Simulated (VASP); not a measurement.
# LaBRh3 (Pm-3m) in VASP: notebook

LaBRh3 is run at these levels: BLYP+D3(BJ); tasks: single point, relaxation of cell and atoms.

Program: VASP 6.6.1. These are calculated values, not measurements. Logs are shortened: lines on timing, memory, paths and dates and some standing lists are left out, and cuts for length are marked.

**1. The cell of the first run**

It takes space group Pm-3m (No. 221, cubic). Conventional cell: a = 4.248 Å, b = 4.248 Å, c = 4.248 Å, α = 90.00°, β = 90.00°, γ = 90.00°. Within 4.0 Å of La (site symmetry m-3m) lie 12 Rh at 3.00 Å and 8 B at 3.68 Å. B (site symmetry m-3m) has 6 Rh at 2.12 Å within 2.8 Å. Rh (site symmetry 4/mmm) has 2 B at 2.12 Å within 2.8 Å.

**2. Single point, BLYP+D3(BJ)**

INCAR

```
PREC = Accurate
ENCUT = 520
EDIFF = 1E-6
ISMEAR = 0
SIGMA = 0.1
LREAL = False
LASPH = True
NELM = 60
ALGO = Normal
ISIF = 2
LWAVE = False
LCHARG = False
GGA = B5
ALDAX = 1.0
AGGAX = 1.0
AGGAC = 1.0
ALDAC = 0.0
IVDW = 12
VDW_S6 = 1.0
VDW_S8 = 2.6996
VDW_A1 = 0.4298
VDW_A2 = 4.2359
NBANDS = 38
```

KPOINTS

```
regular mesh
0
Gamma
  8 8 8
```

POSCAR

```
LaBRh3
1.0
    4.2475559277      0.0000000000      0.0000000000
    0.0000000000      4.2475559277      0.0000000000
    0.0000000000      0.0000000000      4.2475559277
La B Rh
1 1 3
Direct
    0.0000000000      0.0000000000      0.0000000000
    0.5000000000      0.5000000000      0.5000000000
    0.0000000000      0.5000000000      0.5000000000
    0.5000000000      0.0000000000      0.5000000000
    0.5000000000      0.5000000000      0.0000000000
```

Potentials or basis: VASP PAW PBE potentials, release 64 (La, B, Rh_pv).

The run is started by

```console
cat potpaw_PBE.64/La/POTCAR potpaw_PBE.64/B/POTCAR potpaw_PBE.64/Rh_pv/POTCAR > POTCAR
mpirun -np 1 vasp_std > vasp.out
```

OUTCAR:

```text
PREC = Accurate
   ENCUT = 520
   EDIFF = 1E-6
   ISMEAR = 0
   LREAL = False
   LASPH = True
   NELM = 60
   ISIF = 2
   GGA = B5
   IVDW = 12
 IVDW          = 12

 ion  position               nearest neighbor table
   1  0.000  0.000  0.000-   3 3.00   4 3.00   5 3.00   3 3.00   4 3.00   3 3.00   5 3.00   3 3.00
                             4 3.00   5 3.00   4 3.00   5 3.00
   2  0.500  0.500  0.500-   3 2.12   4 2.12   5 2.12   5 2.12   4 2.12   3 2.12
   3  0.000  0.500  0.500-   2 2.12   2 2.12   4 3.00   5 3.00   1 3.00   5 3.00   1 3.00   4 3.00
                             1 3.00   1 3.00   4 3.00   5 3.00   5 3.00   4 3.00
   4  0.500  0.000  0.500-   2 2.12   2 2.12   3 3.00   5 3.00   1 3.00   5 3.00   1 3.00   3 3.00
                             5 3.00   5 3.00   1 3.00   3 3.00   1 3.00   3 3.00
   5  0.500  0.500  0.000-   2 2.12   2 2.12   3 3.00   4 3.00   1 3.00   3 3.00   4 3.00   1 3.00
                             4 3.00   4 3.00   1 3.00   3 3.00   3 3.00   1 3.00

  LATTYP: Found a simple cubic cell.
 ALAT       =     4.2475559277

  Lattice vectors:

 A1 = (   4.2475559277,   0.0000000000,   0.0000000000)
 A2 = (   0.0000000000,   4.2475559277,   0.0000000000)
 A3 = (   0.0000000000,   0.0000000000,   4.2475559277)

Analysis of symmetry for initial positions (statically):
=====================================================================
 Subroutine PRICEL returns:
 Original cell was already a primitive cell.

 Routine SETGRP: Setting up the symmetry group for a
 simple cubic supercell.

 Subroutine GETGRP returns: Found 48 space group operations
 (whereof 48 operations were pure point group operations)
 out of a pool of 48 trial point group operations.

The static configuration has the point symmetry O_h .

Analysis of symmetry for dynamics (positions and initial velocities):
=====================================================================
 Subroutine PRICEL returns:
 Original cell was already a primitive cell.

 Routine SETGRP: Setting up the symmetry group for a
 simple cubic supercell.

 Subroutine GETGRP returns: Found 48 space group operations
 (whereof 48 operations were pure point group operations)
 out of a pool of 48 trial point group operations.

The dynamic configuration has the point symmetry O_h .

 Subroutine INISYM returns: Found 48 space group operations
 (whereof 48 operations are pure point group operations),
 and found     1 'primitive' translations

----------------------------------------------------------------------------------------

[... 102 lines left out ...]
   IBRION =     -1    ionic relax: 0-MD 1-quasi-New 2-CG
   NFREE  =      0    steps in history (QN), initial steepest desc. (CG)
   ISIF   =      2    stress and relaxation
   ISYM   =      2    0-nonsym 1-usesym 2-fastsym
   POTIM  = 0.5000    time-step for ionic-motion
   TEBEG  =    0.0;   TEEND  =   0.0 temperature during run
   PSTRESS=    0.0 pullay stress
   NELECT =      59.0000    total number of electrons
   NUPDOWN=      -1.0000    fix difference up-down
   EMIN   =  10.00;   EMAX   =-10.00  energy-range for DOS
   EFERMI =   0.00;   METHOD = LEGACY
   ISMEAR =     0;   SIGMA  =   0.10  broadening in eV -4-tet -1-fermi 0-gaus
   EFERMI_NEDOS =   21; number of points for ismear=-14 and -15
   IALGO  =     38    algorithm
   IMIX   =      4    mixing-type and parameters
     AMIX     =   0.40;   BMIX     =  1.00
     AMIX_MAG =   1.60;   BMIX_MAG =  1.00
  volume/ion in A,a.u.               =      15.33       103.43
  Fermi-wavevector in a.u.,A,eV,Ry     =   1.500444  2.835428 30.631225  2.251332
  Thomas-Fermi vector in A             =   2.611943
   LORBIT       =      0    0 simple, 1 ext, 2 COOP (PROOUT), +10 PAW based schemes
   GGA     = B5    functional components
   LHFCALC =     F    Hartree Fock is set to
   AEXX    =    0.0000 exact exchange contribution
   IVDW    =    12    specifies the selected vdW correction
   LEPSILON=     F    determine dielectric tensor
   LRPA    =     F    only Hartree local field effects (RPA)
 non-spin polarized calculation
 Gauss-broadening in eV      SIGMA  =   0.10
  energy-cutoff  :      520.00
  volume of cell :       76.63
 maximum number of plane-waves:      2103
 NGX is ok and might be reduce to    32
   NGX = 15   NGY = 15   NGZ = 15

 number of electron      58.9999959 magnetization

 Free energy of the ion-electron system (eV)
  ---------------------------------------------------
  ext. energy  EPLUGINS =         0.00000000
  ---------------------------------------------------
  free energy    TOTEN  =       -31.82368975 eV

  energy without entropy =      -31.80074028  energy(sigma->0) =      -31.81221502

 E-fermi :  10.8755     XC(G=0): -11.9601

 val. band max:       10.8641186767   @ k =   0.3750   0.1250   0.0000
 cond. band min:      10.8868467649   @ k =   0.3750   0.2500   0.2500
 fundamental gap:      0.0227280883
 Fermi energy:        10.8755249491

 k-point     1 :       0.0000    0.0000    0.0000
  band No.  band energies     occupation
      1     -35.1801      2.00000
      2     -35.1801      2.00000
      3     -35.1801      2.00000
      4     -34.7453      2.00000
      5     -34.7453      2.00000
      6     -34.7453      2.00000
[... 973 lines left out ...]
     37      14.3590      0.00000
     38      14.4399      0.00000

 [... further k-points ...]

------------------------ aborting loop because EDIFF is reached ----------------------------------------

 Edisp (eV)   -6.13821

 E8    (eV) :    -4.6753

  FORCE on cell =-STRESS in cart. coord.  units (eV):
  Direction    XX          YY          ZZ          XY          YZ          ZX
  --------------------------------------------------------------------------------------
  -------------------------------------------------------------------------------------
  Total       0.10493     0.10493     0.10493    -0.00000    -0.00000     0.00000
  in kB       2.19373     2.19373     2.19373    -0.00000    -0.00000     0.00000
  external pressure =        2.19 kB  Pullay stress =        0.00 kB

 VOLUME and BASIS-vectors are now :
 -----------------------------------------------------------------------------
  energy-cutoff  :      520.00
  volume of cell :       76.63
      direct lattice vectors                 reciprocal lattice vectors
     4.247555928  0.000000000  0.000000000     0.235429507  0.000000000  0.000000000
     0.000000000  4.247555928  0.000000000     0.000000000  0.235429507  0.000000000
     0.000000000  0.000000000  4.247555928     0.000000000  0.000000000  0.235429507

 POSITION                                       TOTAL-FORCE (eV/Angst)
 -----------------------------------------------------------------------------------
      0.00000      0.00000      0.00000         0.000000      0.000000      0.000000
      2.12378      2.12378      2.12378         0.000000      0.000000      0.000000
      0.00000      2.12378      2.12378         0.000000      0.000000      0.000000
      2.12378      0.00000      2.12378         0.000000      0.000000      0.000000
      2.12378      2.12378      0.00000         0.000000      0.000000      0.000000
 -----------------------------------------------------------------------------------
    total drift:                                0.000000     -0.000000     -0.000000

  FREE ENERGIE OF THE ION-ELECTRON SYSTEM (eV)
  ---------------------------------------------------
  free  energy   TOTEN  =       -37.9619042546 eV

  energy  without entropy=      -37.9389547776  energy(sigma->0) =      -37.95042952
```

It took 68 s on 1 thread of Intel Xeon Platinum 8488C (Sapphire Rapids), shared host; peak memory 0.25 GiB.

Results:

```
Free energy                : -37.9619 eV
Pressure                   : 0.2 GPa
Dispersion energy per atom : -1.228 eV
```

Levels at points of the mesh, in eV from the Fermi level:
| k point | band 25 | band 26 | band 27 | band 28 | band 29 | band 30 | band 31 | band 32 | band 33 | band 34 |
| --- | --- | --- | --- | --- | --- | --- | --- | --- | --- | --- |
| (0.00, 0.00, 0.00) | -1.22 | -0.44 | -0.44 | -0.44 | 0.18 | 0.24 | 0.24 | 0.24 | 3.16 | 3.16 |
| (0.50, 0.00, 0.00) | -1.47 | -1.13 | -1.13 | -0.97 | -0.76 | 0.24 | 1.78 | 1.78 | 3.20 | 3.31 |
| (0.50, 0.50, 0.00) | -1.55 | -1.55 | -1.39 | -1.15 | -1.07 | -0.22 | 1.65 | 1.65 | 3.34 | 3.34 |
| (0.50, 0.50, 0.50) | -1.35 | -1.35 | 0.06 | 0.06 | 0.06 | 2.06 | 2.06 | 2.06 | 2.82 | 2.82 |

Caveat: the PAW data sets were made with another functional, which shifts forces and pressure a little; spin-orbit coupling is left out, which moves the levels of the heavy elements; pairwise dispersion overbinds metals, which lowers pressure and volume.

**3. Relaxation of cell and atoms, BLYP+D3(BJ)**

This run uses another cell than the first one, of 15.27 Å³/atom, 0.996 times its volume.

INCAR

```
SYSTEM = LaBRh3
  AGGAC = 1.0
  AGGAX = 1.0
  ALDAC = 0.0
  ALDAX = 1.0
  ALGO = Fast
  EDIFF = 1E-7
  EDIFFG = -0.005
  ENCUT = 600
  GGA = B5
  IBRION = 2
  ISIF = 3
  ISMEAR = 0
  IVDW = 12
  LASPH = .True.
  LCHARG = .False.
  LREAL = .False.
  LWAVE = .False.
  NELM = 60
  NSW = 80
  PREC = Accurate
  SIGMA = 0.1
  VDW_A1 = 0.4298
  VDW_A2 = 4.2359
  VDW_S6 = 1.0
  VDW_S8 = 2.6996
```

KPOINTS

```
k-points
0
Gamma
  8 8 8
  0 0 0
```

Changes to POSCAR since step 2:

```diff
@@ -2,5 +2,5 @@
 1.0
-    4.2475559277      0.0000000000      0.0000000000
-    0.0000000000      4.2475559277      0.0000000000
-    0.0000000000      0.0000000000      4.2475559277
+    4.2420000000      0.0000000000      0.0000000000
+    0.0000000000      4.2420000000      0.0000000000
+    0.0000000000      0.0000000000      4.2420000000
 La B Rh
```

Potentials or basis: VASP PAW PBE potentials, release 64 (La, B, Rh_pv).

The run is started by

```console
cat potpaw_PBE.64/La/POTCAR potpaw_PBE.64/B/POTCAR potpaw_PBE.64/Rh_pv/POTCAR > POTCAR
mpirun -np 1 vasp_std > vasp.out
```

OUTCAR:

```text
SYSTEM = LaBRh3
   EDIFF = 1E-7
   EDIFFG = -0.005
   ENCUT = 600
   GGA = B5
   IBRION = 2
   ISIF = 3
   ISMEAR = 0
   IVDW = 12
   LASPH = .True.
   LREAL = .False.
   NELM = 60
   NSW = 80
   PREC = Accurate
 IVDW          = 12

 ion  position               nearest neighbor table
   1  0.000  0.000  0.000-   3 3.00   4 3.00   5 3.00   3 3.00   4 3.00   3 3.00   5 3.00   3 3.00
                             4 3.00   5 3.00   4 3.00   5 3.00
   2  0.500  0.500  0.500-   3 2.12   4 2.12   5 2.12   5 2.12   4 2.12   3 2.12
   3  0.000  0.500  0.500-   2 2.12   2 2.12   4 3.00   5 3.00   1 3.00   5 3.00   1 3.00   4 3.00
                             1 3.00   1 3.00   4 3.00   5 3.00   5 3.00   4 3.00
   4  0.500  0.000  0.500-   2 2.12   2 2.12   3 3.00   5 3.00   1 3.00   5 3.00   1 3.00   3 3.00
                             5 3.00   5 3.00   1 3.00   3 3.00   1 3.00   3 3.00
   5  0.500  0.500  0.000-   2 2.12   2 2.12   3 3.00   4 3.00   1 3.00   3 3.00   4 3.00   1 3.00
                             4 3.00   4 3.00   1 3.00   3 3.00   3 3.00   1 3.00

  LATTYP: Found a simple cubic cell.
 ALAT       =     4.2420000000

  Lattice vectors:

 A1 = (   4.2420000000,   0.0000000000,   0.0000000000)
 A2 = (   0.0000000000,   4.2420000000,   0.0000000000)
 A3 = (   0.0000000000,   0.0000000000,   4.2420000000)

Analysis of symmetry for initial positions (statically):
=====================================================================
 Subroutine PRICEL returns:
 Original cell was already a primitive cell.

 Routine SETGRP: Setting up the symmetry group for a
 simple cubic supercell.

 Subroutine GETGRP returns: Found 48 space group operations
 (whereof 48 operations were pure point group operations)
 out of a pool of 48 trial point group operations.

The static configuration has the point symmetry O_h .

Analysis of symmetry for dynamics (positions and initial velocities):
=====================================================================
 Subroutine PRICEL returns:
 Original cell was already a primitive cell.

 Routine SETGRP: Setting up the symmetry group for a
 simple cubic supercell.

 Subroutine GETGRP returns: Found 48 space group operations
 (whereof 48 operations were pure point group operations)
 out of a pool of 48 trial point group operations.

The dynamic configuration has the point symmetry O_h .

 Subroutine INISYM returns: Found 48 space group operations
[... 113 lines left out ...]
   PSTRESS=    0.0 pullay stress
   NELECT =      59.0000    total number of electrons
   NUPDOWN=      -1.0000    fix difference up-down
   EMIN   =  10.00;   EMAX   =-10.00  energy-range for DOS
   EFERMI =   0.00;   METHOD = LEGACY
   ISMEAR =     0;   SIGMA  =   0.10  broadening in eV -4-tet -1-fermi 0-gaus
   EFERMI_NEDOS =   21; number of points for ismear=-14 and -15
   IALGO  =     68    algorithm
   IMIX   =      4    mixing-type and parameters
     AMIX     =   0.40;   BMIX     =  1.00
     AMIX_MAG =   1.60;   BMIX_MAG =  1.00
  volume/ion in A,a.u.               =      15.27       103.02
  Fermi-wavevector in a.u.,A,eV,Ry     =   1.502409  2.839141 30.711516  2.257233
  Thomas-Fermi vector in A             =   2.613653
   LORBIT       =      0    0 simple, 1 ext, 2 COOP (PROOUT), +10 PAW based schemes
   GGA     = B5    functional components
   LHFCALC =     F    Hartree Fock is set to
   AEXX    =    0.0000 exact exchange contribution
   IVDW    =    12    specifies the selected vdW correction
   LEPSILON=     F    determine dielectric tensor
   LRPA    =     F    only Hartree local field effects (RPA)
 conjugate gradient relaxation of ions
 non-spin polarized calculation
 RMM-DIIS sequential band-by-band and
 Gauss-broadening in eV      SIGMA  =   0.10
  energy-cutoff  :      600.00
  volume of cell :       76.33
 maximum number of plane-waves:      2564
 NGX is ok and might be reduce to    36
   NGX = 17   NGY = 17   NGZ = 17

--------------------------------------- Ionic step        1  -------------------------------------------

 number of electron      58.9999979 magnetization

 Free energy of the ion-electron system (eV)
  ---------------------------------------------------
  ext. energy  EPLUGINS =         0.00000000
  ---------------------------------------------------
  free energy    TOTEN  =       -31.79651429 eV

  energy without entropy =      -31.77365808  energy(sigma->0) =      -31.78508619

------------------------ aborting loop because EDIFF is reached ----------------------------------------

 Edisp (eV)   -6.16303

 E8    (eV) :    -4.6942
[... 77 lines left out ...]
--------------------------------------- Ionic step        3  -------------------------------------------

 number of electron      58.9999979 magnetization

 Free energy of the ion-electron system (eV)
  ---------------------------------------------------
  ext. energy  EPLUGINS =         0.00000000
  ---------------------------------------------------
  free energy    TOTEN  =       -31.82901033 eV

  energy without entropy =      -31.80603442  energy(sigma->0) =      -31.81752238

 E-fermi :  10.8598     XC(G=0): -11.9542

 val. band max:       10.8483924933   @ k =   0.3750   0.1250   0.0000
 cond. band min:      10.8711450341   @ k =   0.3750   0.2500   0.2500
 fundamental gap:      0.0227525408
 Fermi energy:        10.8598348894

 k-point     1 :       0.0000    0.0000    0.0000
  band No.  band energies     occupation
      1     -35.1931      2.00000
      2     -35.1931      2.00000
      3     -35.1931      2.00000
      4     -34.7588      2.00000
      5     -34.7588      2.00000
      6     -34.7588      2.00000
[... 901 lines left out ...]
     34      14.2278      0.00000
     35      14.2801      0.00000

 [... further k-points ...]

------------------------ aborting loop because EDIFF is reached ----------------------------------------

 Edisp (eV)   -6.13158

 E8    (eV) :    -4.6702
[... 28 lines left out ...]
  FREE ENERGIE OF THE ION-ELECTRON SYSTEM (eV)
  ---------------------------------------------------
  free  energy   TOTEN  =       -37.9605909031 eV

  energy  without entropy=      -37.9376149963  energy(sigma->0) =      -37.94910295

 reached required accuracy - stopping structural energy minimisation
```

CONTCAR:

```text
LaBRh3
   1.00000000000000
     4.2490463332114121    0.0000000000000000    0.0000000000000000
     0.0000000000000000    4.2490463332114121   -0.0000000000000000
     0.0000000000000000    0.0000000000000000    4.2490463332114121
  La              B               Rh
     1     1     3
Direct
     0.0000000000000000    0.0000000000000000    0.0000000000000000
     0.5000000000000000    0.5000000000000000    0.5000000000000000
     0.0000000000000000    0.5000000000000000    0.5000000000000000
     0.5000000000000000    0.0000000000000000    0.5000000000000000
     0.5000000000000000    0.5000000000000000    0.0000000000000000

  0.00000000E+00  0.00000000E+00  0.00000000E+00
  0.00000000E+00  0.00000000E+00  0.00000000E+00
  0.00000000E+00  0.00000000E+00  0.00000000E+00
  0.00000000E+00  0.00000000E+00  0.00000000E+00
  0.00000000E+00  0.00000000E+00  0.00000000E+00
```

Run time: 8.5 min. Hardware: 1 thread of Intel Xeon Platinum 8488C (Sapphire Rapids), shared host; peak memory 0.32 GiB.

Results:

```yaml
Free_energy: -37.9606 eV
Relaxed_volume: 15.34 Å³/atom
Relaxed_cell: a = 4.249 Å, b = 4.249 Å, c = 4.249 Å, α = 90.00°, β = 90.00°, γ = 90.00°
Space_group_after_relaxing_to_0.05_Å: Pm-3m (No. 221)
Energy_gained_by_relaxing: 0.2 meV/atom
Ionic_steps: 3
Pressure_after_relaxing: 0.0 GPa
Dispersion_energy_per_atom: -1.226 eV
```

The path:
| step | energy change (eV) | largest force (eV/Å) | pressure (GPa) | volume (Å³) |
| --- | --- | --- | --- | --- |
| 1 | 0.0000 | 0.0000 | 0.89 | 76.33 |
| 2 | 0.0012 | 0.0000 | -1.28 | 77.28 |
| 3 | -0.0010 | 0.0000 | 0.00 | 76.71 |

Final structure:
```
La B Rh
1.0
     4.24905    0.00000    0.00000
     0.00000    4.24905    0.00000
     0.00000    0.00000    4.24905
La B Rh
1 1 3
Direct
  0.00000 0.00000 0.00000
  0.50000 0.50000 0.50000
  0.00000 0.50000 0.50000
  0.50000 0.00000 0.50000
  0.50000 0.50000 0.00000
```

Caveat: the PAW data sets were made with another functional, which shifts forces and pressure a little; spin-orbit coupling is left out, which moves the levels of the heavy elements; pairwise dispersion overbinds metals, which lowers pressure and volume.
